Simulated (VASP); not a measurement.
# AlIr: equation of state with r2SCAN

AlIr:

```
CELL_PARAMETERS angstrom
2.99405 0.00000 0.00000
0.00000 2.99405 0.00000
0.00000 0.00000 2.99405
ATOMIC_POSITIONS crystal
Ir 0.50000 0.50000 0.50000
Al 0.00000 0.00000 0.00000
```

The cell comes from a database or a generator and needn't be the stable form of this composition.

```json
{
 "Program": "VASP 6.6.1",
 "Task": "equation of state",
 "Functional": "r2SCAN",
 "Potentials or basis": "VASP PAW PBE potentials, release 64 (Ir, Al)",
 "Cutoff": "520 eV",
 "k mesh": "8 × 8 × 8",
 "Occupations": "fermi-dirac, width 0.05 eV",
 "Spin": "no spin polarisation",
 "Ladder": "gaps",
 "Further INCAR settings": "ALGO = Normal; EDIFF = 1e-07"
}
```

```yaml
Equilibrium_volume: 13.42 Å³/atom
Bulk_modulus: 254 GPa
Pressure_derivative_of_the_bulk_modulus: "4.6 (rough: it moves with the points fitted)"
```

Energy against volume, from the lowest point:
| volume (Å³/atom) | energy (meV/atom) |
| --- | --- |
| 12.883 | 18.48 |
| 13.151 | 4.47 |
| 13.420 | 0.00 |
| 13.688 | 4.06 |
| 13.957 | 15.74 |

All runs of the series together: 3.2 min on 1 thread of Intel(R) Xeon(R) Platinum 8259CL CPU @ 2.50GHz (Skylake/Cascade Lake), with other jobs on the host.

Caveat: the PAW data sets were made with another functional, which shifts forces and pressure a little. Spin-orbit coupling is left out, which matters for the levels of Ir.
